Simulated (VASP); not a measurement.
# Zr5Ge3 (P6_3/mcm) in VASP: single point with PBEsol

Aim: the single point of Zr5Ge3 with PBEsol.

All numbers are computed with VASP 6.6.1; they aren't measurements. Logs are shortened: lines on timing, memory, paths and dates and some standing lists are left out, and cuts for length are marked.

**1. The cell of the first run**

Symmetry: P6_3/mcm, No. 193, hexagonal system. The conventional cell has a = 8.009 Å, b = 8.009 Å, c = 5.558 Å, α = 90.00°, β = 90.00°, γ = 120.00°. Zr (site symmetry m2m) has 5 Ge at 2.74 to 2.98 Å and 10 Zr at 3.34 to 3.52 Å within 3.6 Å. Zr (site symmetry 32) has 8 Zr at 2.78 to 3.34 Å and 6 Ge at 2.84 Å within 3.7 Å. Ge (site symmetry m2m) has 9 Zr at 2.74 to 2.98 Å and 2 Ge at 3.30 Å within 3.6 Å.

**2. Single point, PBEsol**

INCAR

```
ALGO = Normal ; EDIFF = 1E-6
ENCUT = 520 ; GGA = PS
ISIF = 2 ; ISMEAR = 0
LASPH = True ; LCHARG = False
LREAL = Auto ; LWAVE = False
NBANDS = 116 ; NELM = 100
PREC = Accurate ; SIGMA = 0.1
```

KPOINTS

```
k-points
0
Gamma
  6 6 6
```

POSCAR

```
Zr5Ge3
1.0
    8.0091495753      0.0000000000      0.0000000000
   -4.0045747876      6.9361269949      0.0000000000
    0.0000000000      0.0000000000      5.5581053039
Zr Ge
10 6
Direct
    0.0000000000      0.7465072542      0.7500000000
    0.0000000000      0.2534927458      0.2500000000
    0.7465072542      0.7465072542      0.2500000000
    0.7465072542      0.0000000000      0.7500000000
    0.2534927458      0.2534927458      0.7500000000
    0.2534927458      0.0000000000      0.2500000000
    0.3333333333      0.6666666667      0.5000000000
    0.6666666667      0.3333333333      0.0000000000
    0.6666666667      0.3333333333      0.5000000000
    0.3333333333      0.6666666667      0.0000000000
    0.3887369409      0.0000000000      0.7500000000
    0.3887369409      0.3887369409      0.2500000000
    0.0000000000      0.6112630591      0.2500000000
    0.0000000000      0.3887369409      0.7500000000
    0.6112630591      0.6112630591      0.7500000000
    0.6112630591      0.0000000000      0.2500000000
```

Potentials or basis: VASP PAW PBE potentials, release 64 (Zr_sv, Ge_d).

Started as:

```sh
$ cat potpaw_PBE.64/Zr_sv/POTCAR potpaw_PBE.64/Ge_d/POTCAR > POTCAR
$ mpirun -np 1 vasp_std > vasp.out
```

OUTCAR:

```text
EDIFF = 1E-6
   ENCUT = 520
   GGA = PS
   ISIF = 2
   ISMEAR = 0
   LASPH = True
   LREAL = Auto
   NELM = 100
   PREC = Accurate

 ion  position               nearest neighbor table
   1  0.000  0.747  0.750-  15 2.74  11 2.74  14 2.87  13 2.98  13 2.98  10 3.34   7 3.34   8 3.34
                             9 3.34   3 3.44   3 3.44   6 3.44   6 3.44   4 3.52   5 3.52
   2  0.000  0.253  0.250-  12 2.74  16 2.74  13 2.87  14 2.98  14 2.98   9 3.34   8 3.34  10 3.34
                             7 3.34   5 3.44   5 3.44   4 3.44   4 3.44   6 3.52   3 3.52
   3  0.747  0.747  0.250-  16 2.74  13 2.74  12 2.87  15 2.98  15 2.98   9 3.34   8 3.34  10 3.34
                             7 3.34   4 3.44   4 3.44   1 3.44   1 3.44   2 3.52   6 3.52
   4  0.747  0.000  0.750-  15 2.74  14 2.74  11 2.87  16 2.98  16 2.98   9 3.34   8 3.34  10 3.34
                             7 3.34   3 3.44   3 3.44   2 3.44   2 3.44   1 3.52   5 3.52
   5  0.253  0.253  0.750-  11 2.74  14 2.74  15 2.87  12 2.98  12 2.98  10 3.34   7 3.34   8 3.34
                             9 3.34   6 3.44   6 3.44   2 3.44   2 3.44   1 3.52   4 3.52
   6  0.253  0.000  0.250-  12 2.74  13 2.74  16 2.87  11 2.98  11 2.98  10 3.34   7 3.34   8 3.34
                             9 3.34   5 3.44   5 3.44   1 3.44   1 3.44   2 3.52   3 3.52
   7  0.333  0.667  0.500-  10 2.78  10 2.78  11 2.84  13 2.84  16 2.84  14 2.84  12 2.84  15 2.84
                             6 3.34   1 3.34   2 3.34   4 3.34   5 3.34   3 3.34
   8  0.667  0.333  0.000-   9 2.78   9 2.78  16 2.84  14 2.84  11 2.84  13 2.84  15 2.84  12 2.84
                             4 3.34   2 3.34   1 3.34   6 3.34   3 3.34   5 3.34
   9  0.667  0.333  0.500-   8 2.78   8 2.78  16 2.84  14 2.84  11 2.84  13 2.84  15 2.84  12 2.84
                             4 3.34   2 3.34   1 3.34   6 3.34   3 3.34   5 3.34
  10  0.333  0.667  0.000-   7 2.78   7 2.78  11 2.84  13 2.84  16 2.84  14 2.84  12 2.84  15 2.84
                             6 3.34   1 3.34   2 3.34   4 3.34   5 3.34   3 3.34
  11  0.389  0.000  0.750-   5 2.74   1 2.74   7 2.84  10 2.84   9 2.84   8 2.84   4 2.87   6 2.98
                             6 2.98
  12  0.389  0.389  0.250-   6 2.74   2 2.74   7 2.84  10 2.84   9 2.84   8 2.84   3 2.87   5 2.98
                             5 2.98
  13  0.000  0.611  0.250-   3 2.74   6 2.74   7 2.84  10 2.84   9 2.84   8 2.84   2 2.87   1 2.98
                             1 2.98
  14  0.000  0.389  0.750-   5 2.74   4 2.74   8 2.84   9 2.84   7 2.84  10 2.84   1 2.87   2 2.98
                             2 2.98
  15  0.611  0.611  0.750-   4 2.74   1 2.74   8 2.84   9 2.84   7 2.84  10 2.84   5 2.87   3 2.98
                             3 2.98
  16  0.611  0.000  0.250-   3 2.74   2 2.74   8 2.84   9 2.84   7 2.84  10 2.84   6 2.87   4 2.98
                             4 2.98

  LATTYP: Found a hexagonal cell.
 ALAT       =     8.0091495753
 C/A-ratio  =     0.6939694722

  Lattice vectors:

 A1 = (   8.0091495753,   0.0000000000,   0.0000000000)
 A2 = (  -4.0045747876,   6.9361269949,   0.0000000000)
 A3 = (   0.0000000000,   0.0000000000,   5.5581053039)

Analysis of symmetry for initial positions (statically):
=====================================================================
 Subroutine PRICEL returns:
 Original cell was already a primitive cell.

[... 173 lines left out ...]
  Fermi-wavevector in a.u.,A,eV,Ry     =   1.425853  2.694472 27.661425  2.033057
  Thomas-Fermi vector in A             =   2.546193
   LORBIT       =      0    0 simple, 1 ext, 2 COOP (PROOUT), +10 PAW based schemes
   GGA     = PS    functional components
   LHFCALC =     F    Hartree Fock is set to
   AEXX    =    0.0000 exact exchange contribution
   IVDW    =     0    specifies the selected vdW correction
   LEPSILON=     F    determine dielectric tensor
   LRPA    =     F    only Hartree local field effects (RPA)
 non-spin polarized calculation
 Gauss-broadening in eV      SIGMA  =   0.10
  energy-cutoff  :      520.00
  volume of cell :      308.77
 maximum number of plane-waves:      8338
 NGX is ok and might be reduce to    60
   NGX = 29   NGY = 29   NGZ = 21

 number of electron     203.9999995 magnetization

 Free energy of the ion-electron system (eV)
  ---------------------------------------------------
  ext. energy  EPLUGINS =         0.00000000
  ---------------------------------------------------
  free energy    TOTEN  =      -134.45197479 eV

  energy without entropy =     -134.41431978  energy(sigma->0) =     -134.43314728

 E-fermi :   9.2112     XC(G=0): -11.7978

 val. band max:        9.1971082892   @ k =   0.3333   0.3333   0.0000
 cond. band min:       9.2365125753   @ k =   0.0000   0.0000   0.3333
 fundamental gap:      0.0394042861
 Fermi energy:         9.2112400876

 k-point     1 :       0.0000    0.0000    0.0000
  band No.  band energies     occupation
      1     -39.5897      2.00000
      2     -39.5657      2.00000
      3     -39.5657      2.00000
      4     -39.5472      2.00000
      5     -39.5460      2.00000
      6     -39.5460      2.00000
[... 2797 lines left out ...]
    113      10.9711      0.00000
    114      10.9711      0.00000

 [... further k-points ...]

 [bands above 114 left out]

------------------------ aborting loop because EDIFF is reached ----------------------------------------

  FORCE on cell =-STRESS in cart. coord.  units (eV):
  Direction    XX          YY          ZZ          XY          YZ          ZX
  --------------------------------------------------------------------------------------
  -------------------------------------------------------------------------------------
  Total        0.2661370      0.2661370      0.2850225      0.0000000      0.0000000      0.0000000
  in kB        1.3809744      1.3809744      1.4789705      0.0000000      0.0000000      0.0000000
  external PRESSURE =       1.4136397 kB  Pullay stress =       0.0000000 kB

 VOLUME and BASIS-vectors are now :
 -----------------------------------------------------------------------------
  energy-cutoff  :      520.00
  volume of cell :      308.77
      direct lattice vectors                 reciprocal lattice vectors
     8.009149575  0.000000000  0.000000000     0.124857201  0.072086339  0.000000000
    -4.004574788  6.936126995  0.000000000     0.000000000  0.144172677  0.000000000
     0.000000000  0.000000000  5.558105304     0.000000000  0.000000000  0.179917426

 POSITION                                       TOTAL-FORCE (eV/Angst)
 -----------------------------------------------------------------------------------
     -2.98944      5.17787      4.16858        -0.002582      0.004472     -0.000000
     -1.01513      1.75826      1.38953         0.002582     -0.004472      0.000000
      2.98944      5.17787      1.38953         0.002582      0.004472      0.000000
      5.97889      0.00000      4.16858         0.005164      0.000000     -0.000000
      1.01513      1.75826      4.16858        -0.002582     -0.004472      0.000000
      2.03026      0.00000      1.38953        -0.005164      0.000000      0.000000
[... 8 lines left out ...]
      2.44785      4.23980      4.16858        -0.000719     -0.001246     -0.000000
      4.89570      0.00000      1.38953        -0.001438      0.000000     -0.000000
 -----------------------------------------------------------------------------------
    total drift:                               -0.000000      0.000000      0.000000

  FREE ENERGIE OF THE ION-ELECTRON SYSTEM (eV)
  ---------------------------------------------------
  free  energy   TOTEN  =      -134.4519747864 eV

  energy  without entropy=     -134.4143197804  energy(sigma->0) =     -134.43314728
```

Run time: 38 min. Hardware: 1 thread of Intel Xeon Platinum 8488C (Sapphire Rapids), shared host; peak memory 0.76 GiB.

Results:

```
Free energy            : -134.4520 eV
Pressure               : 0.1 GPa
Largest force          : 0.005 eV/Å
Band gap on the k mesh : zero (bands 102 and 103 overlap by 0.75 eV)
```

Forces in eV/Å, atoms in the order of the input:
```
Zr  -0.003  0.004  0.000
Zr   0.003 -0.004  0.000
Zr   0.003  0.004  0.000
Zr   0.005  0.000  0.000
Zr  -0.003 -0.004  0.000
Zr  -0.005  0.000  0.000
Zr   0.000  0.000  0.000
Zr   0.000  0.000  0.000
Zr   0.000  0.000  0.000
Zr   0.000  0.000  0.000
Ge   0.001  0.000  0.000
Ge   0.001  0.001  0.000
Ge   0.001 -0.001  0.000
Ge  -0.001  0.001  0.000
Ge  -0.001 -0.001  0.000
Ge  -0.001  0.000  0.000
```

Caveat: the PAW data sets were made with another functional, which shifts forces and pressure a little.

The gap in the log of VASP goes by the Fermi energy; the results here count the filled bands.